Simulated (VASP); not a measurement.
# Hg3Se2Cl2 (I2_13) in VASP: single point with r2SCAN

Aim: the single point of Hg3Se2Cl2 with r2SCAN.

Program: VASP 6.6.1. These are calculated values, not measurements. Logs are shortened: lines on timing, memory, paths and dates and some standing lists are left out, and cuts for length are marked.

## Step 1: The crystal as given

Symmetry: I2_13, No. 199, cubic system. Conventional cell: a = 8.978 Å, b = 8.978 Å, c = 8.978 Å, α = 90.00°, β = 90.00°, γ = 90.00°. Se (site symmetry 3) has 3 Hg at 2.48 Å as nearest neighbours. Cl (site symmetry 3) has 3 Hg at 2.88 Å as nearest neighbours. Around Hg (site symmetry 2) lie 2 Se at 2.48 Å.

## Step 2: Single point, r2SCAN

The input, POSCAR:

```
Hg3Se2Cl2
1.0
   -4.4888858100      4.4888858100      4.4888858100
    4.4888858100     -4.4888858100      4.4888858100
    4.4888858100      4.4888858100     -4.4888858100
Se Cl Hg
4 4 6
Direct
    0.5480000000      0.5480000000      0.5480000000
    0.5000000000      0.0000000000      0.9520000000
    0.9520000000      0.5000000000      0.0000000000
    0.0000000000      0.9520000000      0.5000000000
    0.0280000000      0.0280000000      0.0280000000
    0.5000000000      0.0000000000      0.4720000000
    0.4720000000      0.5000000000      0.0000000000
    0.0000000000      0.4720000000      0.5000000000
    0.2500000000      0.5550000000      0.3050000000
    0.7500000000      0.9450000000      0.1950000000
    0.3050000000      0.2500000000      0.5550000000
    0.1950000000      0.7500000000      0.9450000000
    0.5550000000      0.3050000000      0.2500000000
    0.9450000000      0.1950000000      0.7500000000
```

The input, INCAR.step1:

```
ALGO     = Normal         # electronic algorithm
EDIFF    = 1E-4           # SCF threshold, eV
ENCUT    = 520            # plane-wave cutoff, eV
GGA      = PE             # functional
ISMEAR   = -1             # smearing method
LASPH    = True           # aspherical terms in the spheres
LCHARG   = False          # write CHGCAR
LREAL    = False          # projectors in reciprocal space
LWAVE    = True           # write WAVECAR
NBANDS   = 75             # bands
NELM     = 100            # most SCF steps
PREC     = Accurate       # precision mode
SIGMA    = 0.1            # smearing width, eV
```

The input, INCAR.step2:

```
ALGO     = Normal         # electronic algorithm
EDIFF    = 1E-6           # SCF threshold, eV
ENCUT    = 520            # plane-wave cutoff, eV
ISIF     = 2              # what is computed and relaxed
ISMEAR   = -1             # smearing method
ISTART   = 1            
LASPH    = True           # aspherical terms in the spheres
LCHARG   = False          # write CHGCAR
LMIXTAU  = True         
LREAL    = False          # projectors in reciprocal space
LWAVE    = False          # write WAVECAR
METAGGA  = R2SCAN         # meta-GGA
NBANDS   = 75             # bands
NELM     = 100            # most SCF steps
PREC     = Accurate       # precision mode
SIGMA    = 0.1            # smearing width, eV
```

The input, KPOINTS:

```
k-points
0
Gamma
  4 4 4
```

Potentials or basis: VASP PAW PBE potentials, release 64 (Se, Cl, Hg).

Launch:

```sh
$ cat potpaw_PBE.64/Se/POTCAR potpaw_PBE.64/Cl/POTCAR potpaw_PBE.64/Hg/POTCAR > POTCAR
$ cp INCAR.step1 INCAR
$ mpirun -np 1 vasp_std > vasp.out
$ cp INCAR.step2 INCAR
$ mpirun -np 1 vasp_std > vasp.out
```

OUTCAR:

```text
EDIFF = 1E-6
   ENCUT = 520
   ISIF = 2
   ISMEAR = -1
   ISTART = 1
   LASPH = True
   LREAL = False
   METAGGA = R2SCAN
   NELM = 100
   PREC = Accurate

 ion  position               nearest neighbor table
   1  0.548  0.548  0.548-   9 2.48  13 2.48  11 2.48
   2  0.500  0.000  0.952-  10 2.48  13 2.48  12 2.48
   3  0.952  0.500  0.000-   9 2.48  14 2.48  12 2.48
   4  0.000  0.952  0.500-  10 2.48  11 2.48  14 2.48
   5  0.028  0.028  0.028-  10 2.88  12 2.88  14 2.88
   6  0.500  0.000  0.472-   9 2.88  11 2.88  14 2.88
   7  0.472  0.500  0.000-  10 2.88  11 2.88  13 2.88
   8  0.000  0.472  0.500-   9 2.88  13 2.88  12 2.88
   9  0.250  0.555  0.305-   1 2.48   3 2.48   6 2.88   8 2.88  11 3.57  12 3.57  13 3.57  14 3.57
[... 7 lines left out ...]
  13  0.555  0.305  0.250-   1 2.48   2 2.48   7 2.88   8 2.88  11 3.57  10 3.57   9 3.57  12 3.57

  14  0.945  0.195  0.750-   3 2.48   4 2.48   5 2.88   6 2.88  11 3.57   9 3.57  12 3.57  10 3.57

  LATTYP: Found a body centered cubic cell.
 ALAT       =     8.9777716200

  Lattice vectors:

 A1 = (  -4.4888858100,   4.4888858100,   4.4888858100)
 A2 = (   4.4888858100,  -4.4888858100,   4.4888858100)
 A3 = (   4.4888858100,   4.4888858100,  -4.4888858100)

Analysis of symmetry for initial positions (statically):
=====================================================================
 Subroutine PRICEL returns:
 Original cell was already a primitive cell.

 Routine SETGRP: Setting up the symmetry group for a
 body centered cubic supercell.

 Subroutine GETGRP returns: Found 12 space group operations
 (whereof  3 operations were pure point group operations)
 out of a pool of 48 trial point group operations.

The static configuration has the point symmetry C_3 .
 The point group associated with its full space group is T   .

Analysis of symmetry for dynamics (positions and initial velocities):
=====================================================================
 Subroutine PRICEL returns:
 Original cell was already a primitive cell.

 Routine SETGRP: Setting up the symmetry group for a
 body centered cubic supercell.

 Subroutine GETGRP returns: Found 12 space group operations
 (whereof  3 operations were pure point group operations)
 out of a pool of 48 trial point group operations.

The dynamic configuration has the point symmetry C_3 .
 The point group associated with its full space group is T   .

 Subroutine INISYM returns: Found 12 space group operations
 (whereof  3 operations are pure point group operations),
 and found     1 'primitive' translations

----------------------------------------------------------------------------------------

                                     Primitive cell

  volume of cell :     361.8059

  direct lattice vectors                    reciprocal lattice vectors
    -4.488885810  4.488885810  4.488885810     0.000000000  0.111386215  0.111386215
     4.488885810 -4.488885810  4.488885810     0.111386215  0.000000000  0.111386215
     4.488885810  4.488885810 -4.488885810     0.111386215  0.111386215  0.000000000

  length of vectors
     7.774978292  7.774978292  7.774978292     0.157523896  0.157523896  0.157523896

  position of ions in fractional coordinates (direct lattice)
     0.548000000  0.548000000  0.548000000
     0.500000000  0.000000000  0.952000000
     0.952000000  0.500000000  0.000000000
     0.000000000  0.952000000  0.500000000
     0.028000000  0.028000000  0.028000000
     0.500000000  0.000000000  0.472000000
     0.472000000  0.500000000  0.000000000
     0.000000000  0.472000000  0.500000000
     0.250000000  0.555000000  0.305000000
     0.750000000  0.945000000  0.195000000
     0.305000000  0.250000000  0.555000000
     0.195000000  0.750000000  0.945000000
     0.555000000  0.305000000  0.250000000
     0.945000000  0.195000000  0.750000000

  ion indices of the primitive-cell ions
   primitive index   ion index
                 1           1
                 2           2
                 3           3
                 4           4
                 5           5
                 6           6
                 7           7
                 8           8
                 9           9
                10          10
                11          11
                12          12
                13          13
                14          14

----------------------------------------------------------------------------------------

 KPOINTS: k-points

Automatic generation of k-mesh.
 Grid dimensions read from file:
 generate k-points for:    4    4    4

 Generating k-lattice:

  Cartesian coordinates                     Fractional coordinates (reciprocal lattice)
     0.000000000  0.027846554  0.027846554     0.250000000  0.000000000  0.000000000
     0.027846554  0.000000000  0.027846554     0.000000000  0.250000000  0.000000000
     0.027846554  0.027846554  0.000000000     0.000000000  0.000000000  0.250000000

  Length of vectors
     0.039380974  0.039380974  0.039380974

  Shift w.r.t. Gamma in fractional coordinates (k-lattice)
     0.000000000  0.000000000  0.000000000

 Subroutine IBZKPT returns following result:
 ===========================================

 Found      8 irreducible k-points:

 Following reciprocal coordinates:
            Coordinates               Weight
  0.000000  0.000000  0.000000      1.000000
  0.250000  0.000000  0.000000     12.000000
  0.500000  0.000000  0.000000      6.000000
  0.250000  0.250000  0.000000     24.000000
  0.250000  0.250000  0.250000      2.000000
 -0.250000  0.250000  0.250000      6.000000
  0.500000  0.500000  0.250000     12.000000
  0.500000  0.500000  0.500000      1.000000
   k-points           NKPTS =      8   k-points in BZ     NKDIM =      8   number of bands    NBANDS=     75
   number of dos      NEDOS =    301   number of ions     NIONS =     14
   total plane-waves  NPLWV = 216000
   dimension x,y,z NGX =    60 NGY =   60 NGZ =   60
   dimension x,y,z NGXF=   120 NGYF=  120 NGZF=  120
   ions per type =               4   4   6
   NGX,Y,Z   is equivalent  to a cutoff of  12.83, 12.83, 12.83 a.u.
   NGXF,Y,Z  is equivalent  to a cutoff of  25.66, 25.66, 25.66 a.u.
 SYSTEM =  unknown system
   PREC   = accura    normal or accurate (medium, high low for compatibility)
   ISTART =      1    job   : 0-new  1-cont  2-samecut
   ICHARG =      0    charge: 1-file 2-atom 10-const
   ISPIN  =      1    spin polarized calculation?
   LNONCOLLINEAR =      F non collinear calculations
   LSORBIT =      F    spin-orbit coupling
   LASPH  =      T    aspherical Exc in radial PAW
   ENCUT  =  520.0 eV  38.22 Ry    6.18 a.u.  14.46 14.46 14.46*2*pi/ulx,y,z
   NELM   =    100;   NELMIN=  2; NELMDL=  0     # of ELM steps
   EDIFF  = 0.1E-05   stopping-criterion for ELM
   LREAL  =      F    real-space projection
   EDIFFG = 0.1E-04   stopping-criterion for IOM
   NSW    =      0    number of steps for IOM
   IBRION =     -1    ionic relax: 0-MD 1-quasi-New 2-CG
   NFREE  =      0    steps in history (QN), initial steepest desc. (CG)
   ISIF   =      2    stress and relaxation
   ISYM   =      2    0-nonsym 1-usesym 2-fastsym
   POTIM  = 0.5000    time-step for ionic-motion
   TEBEG  =    0.0;   TEEND  =   0.0 temperature during run
   PSTRESS=    0.0 pullay stress
   NELECT =     124.0000    total number of electrons
   NUPDOWN=      -1.0000    fix difference up-down
   EMIN   =  10.00;   EMAX   =-10.00  energy-range for DOS
   EFERMI =   0.00;   METHOD = LEGACY
   ISMEAR =    -1;   SIGMA  =   0.10  broadening in eV -4-tet -1-fermi 0-gaus
   EFERMI_NEDOS =   21; number of points for ismear=-14 and -15
   IALGO  =     38    algorithm
   IMIX   =      4    mixing-type and parameters
     AMIX     =   0.40;   BMIX     =  1.00
     AMIX_MAG =   1.60;   BMIX_MAG =  1.00
  volume/ion in A,a.u.               =      25.84       174.40
  Fermi-wavevector in a.u.,A,eV,Ry     =   1.145663  2.164989 17.858237  1.312543
  Thomas-Fermi vector in A             =   2.282350
   LORBIT       =      0    0 simple, 1 ext, 2 COOP (PROOUT), +10 PAW based schemes
   METAGGA = R2SCAN    functional components
   LHFCALC =     F    Hartree Fock is set to
   AEXX    =    0.0000 exact exchange contribution
   IVDW    =     0    specifies the selected vdW correction
   LEPSILON=     F    determine dielectric tensor
   LRPA    =     F    only Hartree local field effects (RPA)
 non-spin polarized calculation
  energy-cutoff  :      520.00
  volume of cell :      361.81
 maximum number of plane-waves:      9861
 NGX is ok and might be reduce to    60
   NGX = 29   NGY = 29   NGZ = 29

 number of electron     124.0000002 magnetization

 Free energy of the ion-electron system (eV)
  ---------------------------------------------------
  ext. energy  EPLUGINS =         0.00000000
  ---------------------------------------------------
  free energy    TOTEN  =      -384.91632383 eV

  energy without entropy =     -384.91632139  energy(sigma->0) =     -384.91632261

 E-fermi :   2.0227     XC(G=0):  -9.8094

 val. band max:        0.5842697827   @ k =   0.5000   0.0000   0.0000
 cond. band min:       3.0801244567   @ k =   0.0000   0.0000   0.0000
 fundamental gap:      2.4958546740
 Fermi energy:         2.0227105493

 k-point     1 :       0.0000    0.0000    0.0000
  band No.  band energies     occupation
      1     -13.5995      2.00000
      2     -13.3109      2.00000
      3     -13.3109      2.00000
      4     -13.3109      2.00000
      5     -12.6920      2.00000
      6     -12.1987      2.00000
[... 605 lines left out ...]
     73       7.6583      0.00000
     74       7.6583      0.00000
 [bands above 74 left out]

------------------------ aborting loop because EDIFF is reached ----------------------------------------

  FORCE on cell =-STRESS in cart. coord.  units (eV):
  Direction    XX          YY          ZZ          XY          YZ          ZX
  --------------------------------------------------------------------------------------
  -------------------------------------------------------------------------------------
  Total        9.3259626      9.3259626      9.3259626      0.0000000     -0.0000000      0.0000000
  in kB       41.2979587     41.2979587     41.2979587      0.0000000     -0.0000000      0.0000000
  external PRESSURE =      41.2979587 kB  Pullay stress =       0.0000000 kB

 VOLUME and BASIS-vectors are now :
 -----------------------------------------------------------------------------
  energy-cutoff  :      520.00
  volume of cell :      361.81
      direct lattice vectors                 reciprocal lattice vectors
    -4.488885810  4.488885810  4.488885810     0.000000000  0.111386215  0.111386215
     4.488885810 -4.488885810  4.488885810     0.111386215  0.000000000  0.111386215
     4.488885810  4.488885810 -4.488885810     0.111386215  0.111386215  0.000000000

 POSITION                                       TOTAL-FORCE (eV/Angst)
 -----------------------------------------------------------------------------------
      2.45991      2.45991      2.45991         0.448590      0.448590      0.448590
      2.02898      6.51786     -2.02898        -0.448590     -0.448590      0.448590
     -2.02898      2.02898      6.51786         0.448590     -0.448590     -0.448590
      6.51786     -2.02898      2.02898        -0.448590      0.448590     -0.448590
      0.12569      0.12569      0.12569         0.008477      0.008477      0.008477
     -0.12569      4.36320      0.12569        -0.008477     -0.008477      0.008477
      0.12569     -0.12569      4.36320         0.008477     -0.008477     -0.008477
      4.36320      0.12569     -0.12569        -0.008477      0.008477     -0.008477
      2.73822     -0.00000      2.24444         0.120943     -0.000000     -0.000000
      1.75067      0.00000      6.73333        -0.120943     -0.000000     -0.000000
      2.24444      2.73822      0.00000         0.000000      0.120943     -0.000000
      6.73333      1.75067      0.00000         0.000000     -0.120943     -0.000000
     -0.00000      2.24444      2.73822         0.000000     -0.000000      0.120943
      0.00000      6.73333      1.75067         0.000000     -0.000000     -0.120943
 -----------------------------------------------------------------------------------
    total drift:                               -0.000002     -0.000002     -0.000002

  FREE ENERGIE OF THE ION-ELECTRON SYSTEM (eV)
  ---------------------------------------------------
  free  energy   TOTEN  =      -384.9163238334 eV

  energy  without entropy=     -384.9163213863  energy(sigma->0) =     -384.91632261
```

Run time: 13 min. Hardware: 1 thread of AMD EPYC 9R45 (Zen 5), shared host; peak memory 0.6 GiB.

Results:

- Free energy: -384.9163 eV
- Pressure: 4.1 GPa
- Largest force: 0.777 eV/Å
- Band gap on the k mesh: 2.50 eV, indirect (least direct gap 2.53 eV)

Forces on the atoms (eV/Å):
```
Se   0.449  0.449  0.449
Se  -0.449 -0.449  0.449
Se   0.449 -0.449 -0.449
Se  -0.449  0.449 -0.449
Cl   0.008  0.008  0.008
Cl  -0.008 -0.008  0.008
Cl   0.008 -0.008 -0.008
Cl  -0.008  0.008 -0.008
Hg   0.121  0.000  0.000
Hg  -0.121  0.000  0.000
Hg   0.000  0.121  0.000
Hg   0.000 -0.121  0.000
Hg   0.000  0.000  0.121
Hg   0.000  0.000 -0.121
```

Levels at points of the mesh, in eV from the valence-band top:
| k point | band 59 | band 60 | band 61 | band 62 | band 63 | band 64 | band 65 | band 66 |
| --- | --- | --- | --- | --- | --- | --- | --- | --- |
| (0.00, 0.00, 0.00) | -0.28 | -0.28 | -0.03 | -0.03 | 2.50 | 3.10 | 3.10 | 3.19 |
| (0.50, 0.00, 0.00) | -0.42 | -0.33 | -0.08 | 0.00 | 3.34 | 3.58 | 4.17 | 4.20 |
| (0.50, 0.50, 0.50) | -0.71 | -0.71 | -0.71 | -0.71 | 3.60 | 3.60 | 3.60 | 4.07 |

Caveat: the PAW data sets were made with another functional, which shifts forces and pressure a little; spin-orbit coupling is left out, which moves the levels of the heavy elements.
